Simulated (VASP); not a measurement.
# Ti2SnC (P6_3/mmc) in VASP: further runs

Ti2SnC is run at these levels: PBEsol; tasks: single point.

All numbers are computed with VASP 6.6.1; they aren't measurements. Logs are shortened: lines on timing, memory, paths and dates and some standing lists are left out, and cuts for length are marked.

### 1 The cell of the first run

Symmetry: P6_3/mmc, No. 194, hexagonal system. The conventional cell has a = 3.106 Å, b = 3.106 Å, c = 13.515 Å, α = 90.00°, β = 90.00°, γ = 120.00°. Within 2.9 Å of Ti (site symmetry 3m) lie 3 C at 2.11 Å and 3 Ti at 2.85 Å and 3 Sn at 2.90 Å. Within 3.9 Å of Sn (site symmetry -6m2) lie 6 Ti at 2.90 Å and 6 Sn at 3.11 Å and 6 C at 3.83 Å. C (site symmetry -3m) has 6 Ti at 2.11 Å within 2.8 Å.

### 2 Single point, PBEsol (14.11 Å³/atom)

INCAR reads:

```
SYSTEM = Ti2SnC
  ALGO = Normal
  EDIFF = 1E-7
  ENCUT = 520
  GGA = PS
  ISIF = 2
  ISMEAR = 0
  LASPH = .True.
  LCHARG = .False.
  LREAL = .False.
  LWAVE = .False.
  NBANDS = 52
  NELM = 80
  PREC = Accurate
  SIGMA = 0.1
```

KPOINTS reads:

```
k-points
0
Gamma
  15 15 4
  0 0 0
```

POSCAR reads:

```
Ti2SnC
1.0
    3.1060777584      0.0000000000      0.0000000000
   -1.5530388792      2.6899422449      0.0000000000
    0.0000000000      0.0000000000     13.5146545655
Ti Sn C
4 2 2
Direct
    0.3333333333      0.6666666667      0.0818152996
    0.3333333333      0.6666666667      0.4181847004
    0.6666666667      0.3333333333      0.5818152996
    0.6666666667      0.3333333333      0.9181847004
    0.3333333333      0.6666666667      0.7500000000
    0.6666666667      0.3333333333      0.2500000000
    0.0000000000      0.0000000000      0.0000000000
    0.0000000000      0.0000000000      0.5000000000
```

Potentials or basis: VASP PAW PBE potentials, release 64 (Ti_sv, Sn_d, C).

Command:

```bash
> cat potpaw_PBE.64/Ti_sv/POTCAR potpaw_PBE.64/Sn_d/POTCAR potpaw_PBE.64/C/POTCAR > POTCAR
> mpirun -np 1 vasp_std > vasp.out
```

OUTCAR:

```text
SYSTEM = Ti2SnC
   EDIFF = 1E-7
   ENCUT = 520
   GGA = PS
   ISIF = 2
   ISMEAR = 0
   LASPH = .True.
   LREAL = .False.
   NELM = 80
   PREC = Accurate

 ion  position               nearest neighbor table
   1  0.333  0.667  0.082-   7 2.11   7 2.11   7 2.11   4 2.85   4 2.85   4 2.85   6 2.90   6 2.90
                             6 2.90
   2  0.333  0.667  0.418-   8 2.11   8 2.11   8 2.11   3 2.85   3 2.85   3 2.85   6 2.90   6 2.90
                             6 2.90
   3  0.667  0.333  0.582-   8 2.11   8 2.11   8 2.11   2 2.85   2 2.85   2 2.85   5 2.90   5 2.90
                             5 2.90
   4  0.667  0.333  0.918-   7 2.11   7 2.11   7 2.11   1 2.85   1 2.85   1 2.85   5 2.90   5 2.90
                             5 2.90
   5  0.333  0.667  0.750-   3 2.90   4 2.90   3 2.90   4 2.90   3 2.90   4 2.90
   6  0.667  0.333  0.250-   1 2.90   2 2.90   1 2.90   2 2.90   1 2.90   2 2.90
   7  0.000  0.000  0.000-   1 2.11   4 2.11   1 2.11   4 2.11   4 2.11   1 2.11
   8  0.000  0.000  0.500-   2 2.11   3 2.11   2 2.11   3 2.11   3 2.11   2 2.11

  LATTYP: Found a hexagonal cell.
 ALAT       =     3.1060777584
 C/A-ratio  =     4.3510354913

  Lattice vectors:

 A1 = (   3.1060777584,   0.0000000000,   0.0000000000)
 A2 = (  -1.5530388792,   2.6899422449,   0.0000000000)
 A3 = (   0.0000000000,   0.0000000000,  13.5146545655)

Analysis of symmetry for initial positions (statically):
=====================================================================
 Subroutine PRICEL returns:
 Original cell was already a primitive cell.

 Routine SETGRP: Setting up the symmetry group for a
 hexagonal supercell.

 Subroutine GETGRP returns: Found 24 space group operations
 (whereof 12 operations were pure point group operations)
 out of a pool of 24 trial point group operations.

The static configuration has the point symmetry D_3d.
 The point group associated with its full space group is D_6h.

Analysis of symmetry for dynamics (positions and initial velocities):
=====================================================================
 Subroutine PRICEL returns:
 Original cell was already a primitive cell.

 Routine SETGRP: Setting up the symmetry group for a
 hexagonal supercell.

 Subroutine GETGRP returns: Found 24 space group operations
 (whereof 12 operations were pure point group operations)
 out of a pool of 24 trial point group operations.

The dynamic configuration has the point symmetry D_3d.
 The point group associated with its full space group is D_6h.

 Subroutine INISYM returns: Found 24 space group operations
[... 115 lines left out ...]
   ISIF   =      2    stress and relaxation
   ISYM   =      2    0-nonsym 1-usesym 2-fastsym
   POTIM  = 0.5000    time-step for ionic-motion
   TEBEG  =    0.0;   TEEND  =   0.0 temperature during run
   PSTRESS=    0.0 pullay stress
   NELECT =      84.0000    total number of electrons
   NUPDOWN=      -1.0000    fix difference up-down
   EMIN   =  10.00;   EMAX   =-10.00  energy-range for DOS
   EFERMI =   0.00;   METHOD = LEGACY
   ISMEAR =     0;   SIGMA  =   0.10  broadening in eV -4-tet -1-fermi 0-gaus
   EFERMI_NEDOS =   21; number of points for ismear=-14 and -15
   IALGO  =     38    algorithm
   IMIX   =      4    mixing-type and parameters
     AMIX     =   0.40;   BMIX     =  1.00
     AMIX_MAG =   1.60;   BMIX_MAG =  1.00
  volume/ion in A,a.u.               =      14.11        95.25
  Fermi-wavevector in a.u.,A,eV,Ry     =   1.483364  2.803152 29.937850  2.200370
  Thomas-Fermi vector in A             =   2.597035
   LORBIT       =      0    0 simple, 1 ext, 2 COOP (PROOUT), +10 PAW based schemes
   GGA     = PS    functional components
   LHFCALC =     F    Hartree Fock is set to
   AEXX    =    0.0000 exact exchange contribution
   IVDW    =     0    specifies the selected vdW correction
   LEPSILON=     F    determine dielectric tensor
   LRPA    =     F    only Hartree local field effects (RPA)
 non-spin polarized calculation
 Gauss-broadening in eV      SIGMA  =   0.10
  energy-cutoff  :      520.00
  volume of cell :      112.92
 maximum number of plane-waves:      3065
 NGX is ok and might be reduce to    24
   NGX = 11   NGY = 11   NGZ = 51

 number of electron      84.0000012 magnetization

 Free energy of the ion-electron system (eV)
  ---------------------------------------------------
  ext. energy  EPLUGINS =         0.00000000
  ---------------------------------------------------
  free energy    TOTEN  =       -67.61830683 eV

  energy without entropy =      -67.60108228  energy(sigma->0) =      -67.60969456

 E-fermi :  10.4619     XC(G=0): -12.2783

 val. band max:       10.4471182381   @ k =   0.0667   0.0667   0.2500
 cond. band min:      10.4629662693   @ k =   0.1333   0.0667   0.2500
 fundamental gap:      0.0158480313
 Fermi energy:        10.4619260560

 k-point     1 :       0.0000    0.0000    0.0000
  band No.  band energies     occupation
      1     -46.2192      2.00000
      2     -46.2191      2.00000
      3     -46.1322      2.00000
      4     -46.1321      2.00000
      5     -22.8944      2.00000
      6     -22.8898      2.00000
[... 1309 lines left out ...]
     51      13.0548      0.00000
     52      13.1544      0.00000

 [... further k-points ...]

------------------------ aborting loop because EDIFF is reached ----------------------------------------

  FORCE on cell =-STRESS in cart. coord.  units (eV):
  Direction    XX          YY          ZZ          XY          YZ          ZX
  --------------------------------------------------------------------------------------
  -------------------------------------------------------------------------------------
  Total        3.4423461      3.4423461      3.4558835      0.0000000      0.0000000      0.0000000
  in kB       48.8432872     48.8432872     49.0353686      0.0000000      0.0000000      0.0000000
  external PRESSURE =      48.9073143 kB  Pullay stress =       0.0000000 kB

 VOLUME and BASIS-vectors are now :
 -----------------------------------------------------------------------------
  energy-cutoff  :      520.00
  volume of cell :      112.92
      direct lattice vectors                 reciprocal lattice vectors
     3.106077758  0.000000000  0.000000000     0.321949442  0.185877597  0.000000000
    -1.553038879  2.689942245  0.000000000     0.000000000  0.371755194  0.000000000
     0.000000000  0.000000000 13.514654566     0.000000000  0.000000000  0.073993752

 POSITION                                       TOTAL-FORCE (eV/Angst)
 -----------------------------------------------------------------------------------
     -0.00000      1.79329      1.10571        -0.000000      0.000000      0.016689
     -0.00000      1.79329      5.65162        -0.000000      0.000000     -0.016689
      1.55304      0.89665      7.86303         0.000000     -0.000000      0.016689
      1.55304      0.89665     12.40895         0.000000     -0.000000     -0.016689
     -0.00000      1.79329     10.13599         0.000000     -0.000000      0.000000
      1.55304      0.89665      3.37866        -0.000000     -0.000000      0.000000
      0.00000      0.00000      0.00000         0.000000     -0.000000      0.000000
      0.00000      0.00000      6.75733         0.000000     -0.000000      0.000000
 -----------------------------------------------------------------------------------
    total drift:                               -0.000000      0.000000     -0.000000

  FREE ENERGIE OF THE ION-ELECTRON SYSTEM (eV)
  ---------------------------------------------------
  free  energy   TOTEN  =       -67.6183068297 eV

  energy  without entropy=      -67.6010822806  energy(sigma->0) =      -67.60969456
```

OSZICAR:

```text
N       E                     dE             d eps       ncg     rms          rms(c)
DAV:   1     0.112257493109E+04    0.11226E+04   -0.40854E+04  8460   0.237E+03
DAV:   2     0.118838202663E+03   -0.10037E+04   -0.98133E+03  8424   0.667E+02
DAV:   3    -0.614588321082E+02   -0.18030E+03   -0.17528E+03 11088   0.236E+02
DAV:   4    -0.818804808530E+02   -0.20422E+02   -0.20178E+02 12048   0.741E+01
DAV:   5    -0.833169625420E+02   -0.14365E+01   -0.14345E+01 13408   0.170E+01    0.318E+01
DAV:   6    -0.676940634975E+02    0.15623E+02   -0.11531E+02 11704   0.533E+01    0.876E+00
DAV:   7    -0.676653517647E+02    0.28712E-01   -0.12437E+01 11832   0.174E+01    0.572E+00
DAV:   8    -0.676273758963E+02    0.37976E-01   -0.10854E+00 12256   0.521E+00    0.156E+00
DAV:   9    -0.676122792667E+02    0.15097E-01   -0.24371E-01 11520   0.248E+00    0.829E-01
DAV:  10    -0.676190478489E+02   -0.67686E-02   -0.44356E-02 12780   0.110E+00    0.331E-01
DAV:  11    -0.676181412609E+02    0.90659E-03   -0.10412E-02 12304   0.478E-01    0.897E-02
DAV:  12    -0.676183190249E+02   -0.17776E-03   -0.86318E-04 10248   0.166E-01    0.269E-02
DAV:  13    -0.676183097564E+02    0.92686E-05   -0.98868E-05 12152   0.481E-02    0.115E-02
DAV:  14    -0.676183069832E+02    0.27731E-05   -0.17003E-05 11592   0.201E-02    0.405E-03
DAV:  15    -0.676183068895E+02    0.93725E-07   -0.31573E-06 10612   0.801E-03    0.189E-03
DAV:  16    -0.676183068297E+02    0.59805E-07   -0.62961E-07  8848   0.430E-03
   1 F= -.67618307E+02 E0= -.67609695E+02  d E =-.172245E-01
```

stdout:

```text
POSCAR found type information on POSCAR TiSnC
 POSCAR found :  3 types and       8 ions
 scaLAPACK will be used
 -----------------------------------------------------------------------------
|                                                                             |
|                                                                             |
|     You enforced a specific xc type in the INCAR file but a different       |
|     I HOPE YOU KNOW WHAT YOU ARE DOING!                                     |
|                                                                             |
 -----------------------------------------------------------------------------

 LDA part: xc-table for (Slater+PW92), standard interpolation
 POSCAR, INCAR and KPOINTS ok, starting setup
 FFT: planning ... GRIDC
 FFT: planning ... GRID_SOFT
 FFT: planning ... GRID
 WAVECAR not read
 entering main loop
```

Run time: 5.3 min. Hardware: 1 thread of Intel Xeon 6975P-C (Granite Rapids), shared host; peak memory 0.51 GiB.

What came out:

- Free energy: -67.6183 eV
- Pressure: 4.9 GPa
- Largest force: 0.017 eV/Å
- Band gap on the k mesh: zero (bands 42 and 43 overlap by 1.42 eV)

Forces in eV/Å, atoms in the order of the input:
```
Ti   0.000  0.000  0.017
Ti   0.000  0.000 -0.017
Ti   0.000  0.000  0.017
Ti   0.000  0.000 -0.017
Sn   0.000  0.000  0.000
Sn   0.000  0.000  0.000
C    0.000  0.000  0.000
C    0.000  0.000  0.000
```

Caveat: the cell stands under pressure; the PAW data sets were made with another functional, which shifts forces and pressure a little; spin-orbit coupling is left out, which moves the levels of the heavy elements.

### 3 Single point, PBEsol

This run uses another cell than the first one, of 14.55 Å³/atom.

INCAR reads:

```
  PREC = Accurate
  ENCUT = 520
  EDIFF = 1E-7
  ISMEAR = 0
  SIGMA = 0.1
  LREAL = F
  LASPH = T
  NELM = 60
  ALGO = Normal
  ISIF = 2
  LWAVE = F
  LCHARG = F
  GGA = PS
  NBANDS = 52
```

KPOINTS reads:

```
Automatic mesh
0
Gamma
  15 15 4
```

POSCAR reads:

```
Ti2SnC
1.0
    3.1374268996      0.0000000000      0.0000000000
   -1.5687134498      2.7170913976      0.0000000000
    0.0000000000      0.0000000000     13.6555951072
Ti Sn C
4 2 2
Direct
    0.3333333333      0.6666666667      0.0809381624
    0.3333333333      0.6666666667      0.4190618376
    0.6666666667      0.3333333333      0.5809381624
    0.6666666667      0.3333333333      0.9190618376
    0.3333333333      0.6666666667      0.7500000000
    0.6666666667      0.3333333333      0.2500000000
    0.0000000000      0.0000000000      0.0000000000
    0.0000000000      0.0000000000      0.5000000000
```

Potentials or basis: VASP PAW PBE potentials, release 64 (Ti_sv, Sn_d, C).

Command:

```bash
> cat potpaw_PBE.64/Ti_sv/POTCAR potpaw_PBE.64/Sn_d/POTCAR potpaw_PBE.64/C/POTCAR > POTCAR
> mpirun -np 1 vasp_std > vasp.out
```

Wall time 5.4 min (1 thread of Intel Xeon 6975P-C (Granite Rapids), shared host); peak memory 0.51 GiB.

Results (log left out):

| Property | Result |
| --- | --- |
| Free energy | -67.6721 eV |
| Pressure | 0.1 GPa |
| Largest force | 0.017 eV/Å |
| Band gap on the k mesh | zero (bands 42 and 43 overlap by 1.36 eV) |

Forces on the atoms (eV/Å):
```
Ti   0.000  0.000  0.017
Ti   0.000  0.000 -0.017
Ti   0.000  0.000  0.017
Ti   0.000  0.000 -0.017
Sn   0.000  0.000  0.000
Sn   0.000  0.000  0.000
C    0.000  0.000  0.000
C    0.000  0.000  0.000
```

Levels at points of the mesh, in eV from the Fermi level:
```
           k point  band 40  band 41  band 42  band 43  band 44  band 45
(0.00, 0.00, 0.00)     0.29     0.29     0.30     0.30     0.46     1.21
(0.00, 0.00, 0.50)     0.30     0.30     0.30     0.38     0.38     1.28
```

Caveat: the PAW data sets were made with another functional, which shifts forces and pressure a little; spin-orbit coupling is left out, which moves the levels of the heavy elements.

The gap in the log of VASP goes by the Fermi energy; the results here count the filled bands.